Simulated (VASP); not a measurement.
# AlN (F-43m) in VASP: vibrations by perturbation theory with PBEsol

Aim: the vibrations by perturbation theory of AlN with PBEsol.

All numbers are computed with VASP 6.6.1; they aren't measurements. Logs are shortened: lines on timing, memory, paths and dates and some standing lists are left out, and cuts for length are marked.

### 1 The cell of the first run

Symmetry: F-43m, No. 216, cubic system. Conventional cell: a = 4.377 Å, b = 4.377 Å, c = 4.377 Å, α = 90.00°, β = 90.00°, γ = 90.00°. Al (site symmetry -43m) has 4 N at 1.90 Å within 2.5 Å. N (site symmetry -43m) has 4 Al at 1.90 Å within 2.5 Å.

### 2 Vibrations by perturbation theory, PBEsol

File INCAR:

```
SYSTEM = AlN
PREC = Accurate ; ENCUT = 520
EDIFF = 1E-8 ; ISMEAR = 0
SIGMA = 0.05 ; LREAL = .FALSE.
LASPH = .TRUE. ; NELM = 80
ALGO = Normal ; ISIF = 2
LWAVE = .FALSE. ; LCHARG = .FALSE.
GGA = PS ; IBRION = 8
NSW = 1
```

File KPOINTS:

```
regular mesh
0
G
  10 10 10
  0 0 0
```

File POSCAR:

```
AlN
1.0
    0.0000000000      2.1886566781      2.1886566781
    2.1886566781      0.0000000000      2.1886566781
    2.1886566781      2.1886566781      0.0000000000
Al N
1 1
Direct
    0.0000000000      0.0000000000      0.0000000000
    0.7500000000      0.7500000000      0.7500000000
```

Potentials or basis: VASP PAW PBE potentials, release 64 (Al, N).

Command:

```
cat potpaw_PBE.64/Al/POTCAR potpaw_PBE.64/N/POTCAR > POTCAR
mpirun -np 1 vasp_std > vasp.out
```

OUTCAR:

```text
SYSTEM = AlN
   PREC = Accurate
   ENCUT = 520
   EDIFF = 1E-8
   ISMEAR = 0
   LREAL = .FALSE.
   LASPH = .TRUE.
   NELM = 80
   ISIF = 2
   GGA = PS
   IBRION = 8
   NSW = 1

 ion  position               nearest neighbor table
   1  0.000  0.000  0.000-   2 1.90   2 1.90   2 1.90   2 1.90
   2  0.750  0.750  0.750-   1 1.90   1 1.90   1 1.90   1 1.90

  LATTYP: Found a face centered cubic cell.
 ALAT       =     4.3773133562

  Lattice vectors:

 A1 = (   0.0000000000,   2.1886566781,   2.1886566781)
 A2 = (   2.1886566781,   0.0000000000,   2.1886566781)
 A3 = (   2.1886566781,   2.1886566781,   0.0000000000)

Analysis of symmetry for initial positions (statically):
=====================================================================
 Subroutine PRICEL returns:
 Original cell was already a primitive cell.

 Routine SETGRP: Setting up the symmetry group for a
 face centered cubic supercell.

 Subroutine GETGRP returns: Found 24 space group operations
 (whereof 24 operations were pure point group operations)
 out of a pool of 48 trial point group operations.

The static configuration has the point symmetry T_d .

Analysis of symmetry for dynamics (positions and initial velocities):
=====================================================================
 Subroutine PRICEL returns:
 Original cell was already a primitive cell.

 Routine SETGRP: Setting up the symmetry group for a
 face centered cubic supercell.

 Subroutine GETGRP returns: Found 24 space group operations
 (whereof 24 operations were pure point group operations)
 out of a pool of 48 trial point group operations.

The dynamic configuration has the point symmetry T_d .

 Subroutine INISYM returns: Found 24 space group operations
 (whereof 24 operations are pure point group operations),
 and found     1 'primitive' translations

----------------------------------------------------------------------------------------

                                     Primitive cell

  volume of cell :      20.9683

  direct lattice vectors                    reciprocal lattice vectors
     0.000000000  2.188656678  2.188656678    -0.228450631  0.228450631  0.228450631
     2.188656678  0.000000000  2.188656678     0.228450631 -0.228450631  0.228450631
     2.188656678  2.188656678  0.000000000     0.228450631  0.228450631 -0.228450631

  length of vectors
     3.095227958  3.095227958  3.095227958     0.395688101  0.395688101  0.395688101

  position of ions in fractional coordinates (direct lattice)
     0.000000000  0.000000000  0.000000000
     0.750000000  0.750000000  0.750000000

  ion indices of the primitive-cell ions
   primitive index   ion index
                 1           1
                 2           2

----------------------------------------------------------------------------------------

 KPOINTS: regular mesh

Automatic generation of k-mesh.
 Grid dimensions read from file:
 generate k-points for:   10   10   10

 Generating k-lattice:

  Cartesian coordinates                     Fractional coordinates (reciprocal lattice)
    -0.022845063  0.022845063  0.022845063     0.100000000  0.000000000  0.000000000
     0.022845063 -0.022845063  0.022845063     0.000000000  0.100000000  0.000000000
     0.022845063  0.022845063 -0.022845063     0.000000000  0.000000000  0.100000000

  Length of vectors
     0.039568810  0.039568810  0.039568810

  Shift w.r.t. Gamma in fractional coordinates (k-lattice)
     0.000000000  0.000000000  0.000000000

[... 72 lines left out ...]
  Fermi-wavevector in a.u.,A,eV,Ry     =   1.187364  2.243792 19.181944  1.409833
  Thomas-Fermi vector in A             =   2.323517
   LORBIT       =      0    0 simple, 1 ext, 2 COOP (PROOUT), +10 PAW based schemes
   GGA     = PS    functional components
   LHFCALC =     F    Hartree Fock is set to
   AEXX    =    0.0000 exact exchange contribution
   IVDW    =     0    specifies the selected vdW correction
   LEPSILON=     F    determine dielectric tensor
   LRPA    =     F    only Hartree local field effects (RPA)
 non-spin polarized calculation
 Gauss-broadening in eV      SIGMA  =   0.05
  energy-cutoff  :      520.00
  volume of cell :       20.97
 maximum number of plane-waves:       588
   NGX = 11   NGY = 11   NGZ = 11

--------------------------------------- Ionic step        1  -------------------------------------------

 number of electron       8.0000000 magnetization

 Free energy of the ion-electron system (eV)
  ---------------------------------------------------
  ext. energy  EPLUGINS =         0.00000000
  ---------------------------------------------------
  free energy    TOTEN  =       -15.61137162 eV

  energy without entropy =      -15.61137162  energy(sigma->0) =      -15.61137162

 E-fermi :   6.0332     XC(G=0): -11.1012

 val. band max:        5.8178038449   @ k =   0.0000   0.0000   0.0000
 cond. band min:       9.0018200664   @ k =   0.5000   0.5000   0.0000
 fundamental gap:      3.1840162215
 Fermi energy:         6.0332238480

 k-point     1 :       0.0000    0.0000    0.0000
  band No.  band energies     occupation
      1      -9.1031      2.00000
      2       5.8178      2.00000
      3       5.8178      2.00000
      4       5.8178      2.00000
      5       9.8944      0.00000
      6      18.2241      0.00000
      7      18.2241      0.00000
      8      18.2241      0.00000
[... 243 lines left out ...]
 k-point    24 :       0.4000    0.3000    0.0000
  band No.  band energies     occupation
      1      -7.0830      2.00000
      2       1.6499      2.00000
      3       4.1048      2.00000
      4       4.4075      2.00000
      5      10.6032      0.00000
      6      15.1837      0.00000
      7      17.9151      0.00000
      8      20.2355      0.00000

 [... further k-points ...]
[... 5 lines left out ...]
  --------------------------------------------------------------------------------------
  -------------------------------------------------------------------------------------
  Total        0.0039867      0.0039867      0.0039867      0.0000000      0.0000000     -0.0000000
  in kB        0.3046245      0.3046245      0.3046245      0.0000000      0.0000000     -0.0000000
  external PRESSURE =       0.3046245 kB  Pullay stress =       0.0000000 kB

 VOLUME and BASIS-vectors are now :
 -----------------------------------------------------------------------------
  energy-cutoff  :      520.00
  volume of cell :       20.97
      direct lattice vectors                 reciprocal lattice vectors
     0.000000000  2.188656678  2.188656678    -0.228450631  0.228450631  0.228450631
     2.188656678  0.000000000  2.188656678     0.228450631 -0.228450631  0.228450631
     2.188656678  2.188656678  0.000000000     0.228450631  0.228450631 -0.228450631

 POSITION                                       TOTAL-FORCE (eV/Angst)
 -----------------------------------------------------------------------------------
      0.00000      0.00000      0.00000        -0.000000     -0.000000     -0.000000
      3.28299      3.28299      3.28299         0.000000      0.000000      0.000000
 -----------------------------------------------------------------------------------
    total drift:                               -0.000000     -0.000000     -0.000000

  FREE ENERGIE OF THE ION-ELECTRON SYSTEM (eV)
  ---------------------------------------------------
  free  energy   TOTEN  =       -15.6113716196 eV

  energy  without entropy=      -15.6113716196  energy(sigma->0) =      -15.61137162

[... ionic steps 2 to 3 ...]

--------------------------------------- Ionic step        4  -------------------------------------------

------------------------ aborting loop because EDIFF is reached ----------------------------------------

[... ionic steps 5 to 6 ...]

--------------------------------------- Ionic step        7  -------------------------------------------

 Free energy of the ion-electron system (eV)
  ---------------------------------------------------
  ---------------------------------------------------
  free energy    TOTEN  =        -0.23708677 eV

  energy without entropy =       -0.23708677

------------------------ aborting loop because EDIFF is reached ----------------------------------------

 INTERNAL STRAIN TENSOR  FOR ION    2  DIRECTION 1   (eV/Angst):
 -----------------------------------------------------------------------------
    -0.00015  0.00000  0.00000
     0.00000  0.00038  9.00730
     0.00000  9.00730  0.00038

 INTERNAL STRAIN TENSOR FOR ION    2 for displacements in x,y,z  (eV/Angst):
          X           Y           Z          XY          YZ          ZX
  --------------------------------------------------------------------------------
  x     0.00000     0.00000     0.00000     0.00000     9.00730     0.00000
  y     0.00000     0.00000     0.00000     0.00000     0.00000     9.00730
  z     0.00000     0.00000     0.00000     9.00730     0.00000     0.00000

 SECOND DERIVATIVES (NOT SYMMETRIZED)
 ------------------------------------
               1X          1Y          1Z          2X          2Y          2Z
  1X   -14.403347    0.000000    0.000000   14.403347    0.000000    0.000000
  1Y     0.000000  -14.403347    0.000000    0.000000   14.403347    0.000000
  1Z     0.000000    0.000000  -14.403347    0.000000    0.000000   14.403347
  2X    14.400483    0.000000    0.000000  -14.400483    0.000000    0.000000
  2Y     0.000000   14.400483    0.000000    0.000000  -14.400483    0.000000
  2Z     0.000000    0.000000   14.400483    0.000000    0.000000  -14.400483

 Eigenvectors and eigenvalues of the dynamical matrix
 ----------------------------------------------------

   1 f  =   19.540787 THz   122.778383 2PiTHz  651.810479 cm-1    80.814163 meV
             X         Y         Z           dx          dy          dz
      0.000000  0.000000  0.000000     0.000000    0.584536    0.000000
      3.282985  3.282985  3.282985     0.000000   -0.811368    0.000000
[... 21 lines left out ...]
   6 f/i=    0.000921 THz     0.005790 2PiTHz    0.030737 cm-1     0.003811 meV
             X         Y         Z           dx          dy          dz
      0.000000  0.000000  0.000000     0.000000    0.000000    0.811368
      3.282985  3.282985  3.282985     0.000000    0.000000    0.584536

--------------------------------------------------------------------------------------------------------

 ELASTIC MODULI CONTR FROM IONIC RELAXATION (kBar)
 Direction    XX          YY          ZZ          XY          YZ          ZX
 --------------------------------------------------------------------------------
 XX          -0.0000      0.0000      0.0000     -0.0000      0.0000      0.0000
 YY           0.0000     -0.0000      0.0000     -0.0000     -0.0000     -0.0000
 ZZ           0.0000      0.0000     -0.0000      0.0000     -0.0000      0.0000
 XY          -0.0000     -0.0000      0.0000   -405.0505      0.0000      0.0000
 YZ           0.0000     -0.0000     -0.0000      0.0000   -405.0505      0.0000
 ZX           0.0000     -0.0000      0.0000      0.0000      0.0000   -405.0505
 --------------------------------------------------------------------------------
```

Wall time 2.4 min (1 thread of AMD EPYC 7R13, shared host); peak memory 0.17 GiB.

Results:

```yaml
Highest_phonon_frequency_at_Γ_LO-TO_splitting_left_out: 652 cm⁻¹
```

Phonon frequencies in cm⁻¹ (negative: imaginary):
| q point | frequencies |
| --- | --- |
| (0.000, 0.000, 0.000) | 0 0 0 652 652 652 |

Caveat: the PAW data sets were made with another functional, which shifts forces and pressure a little.
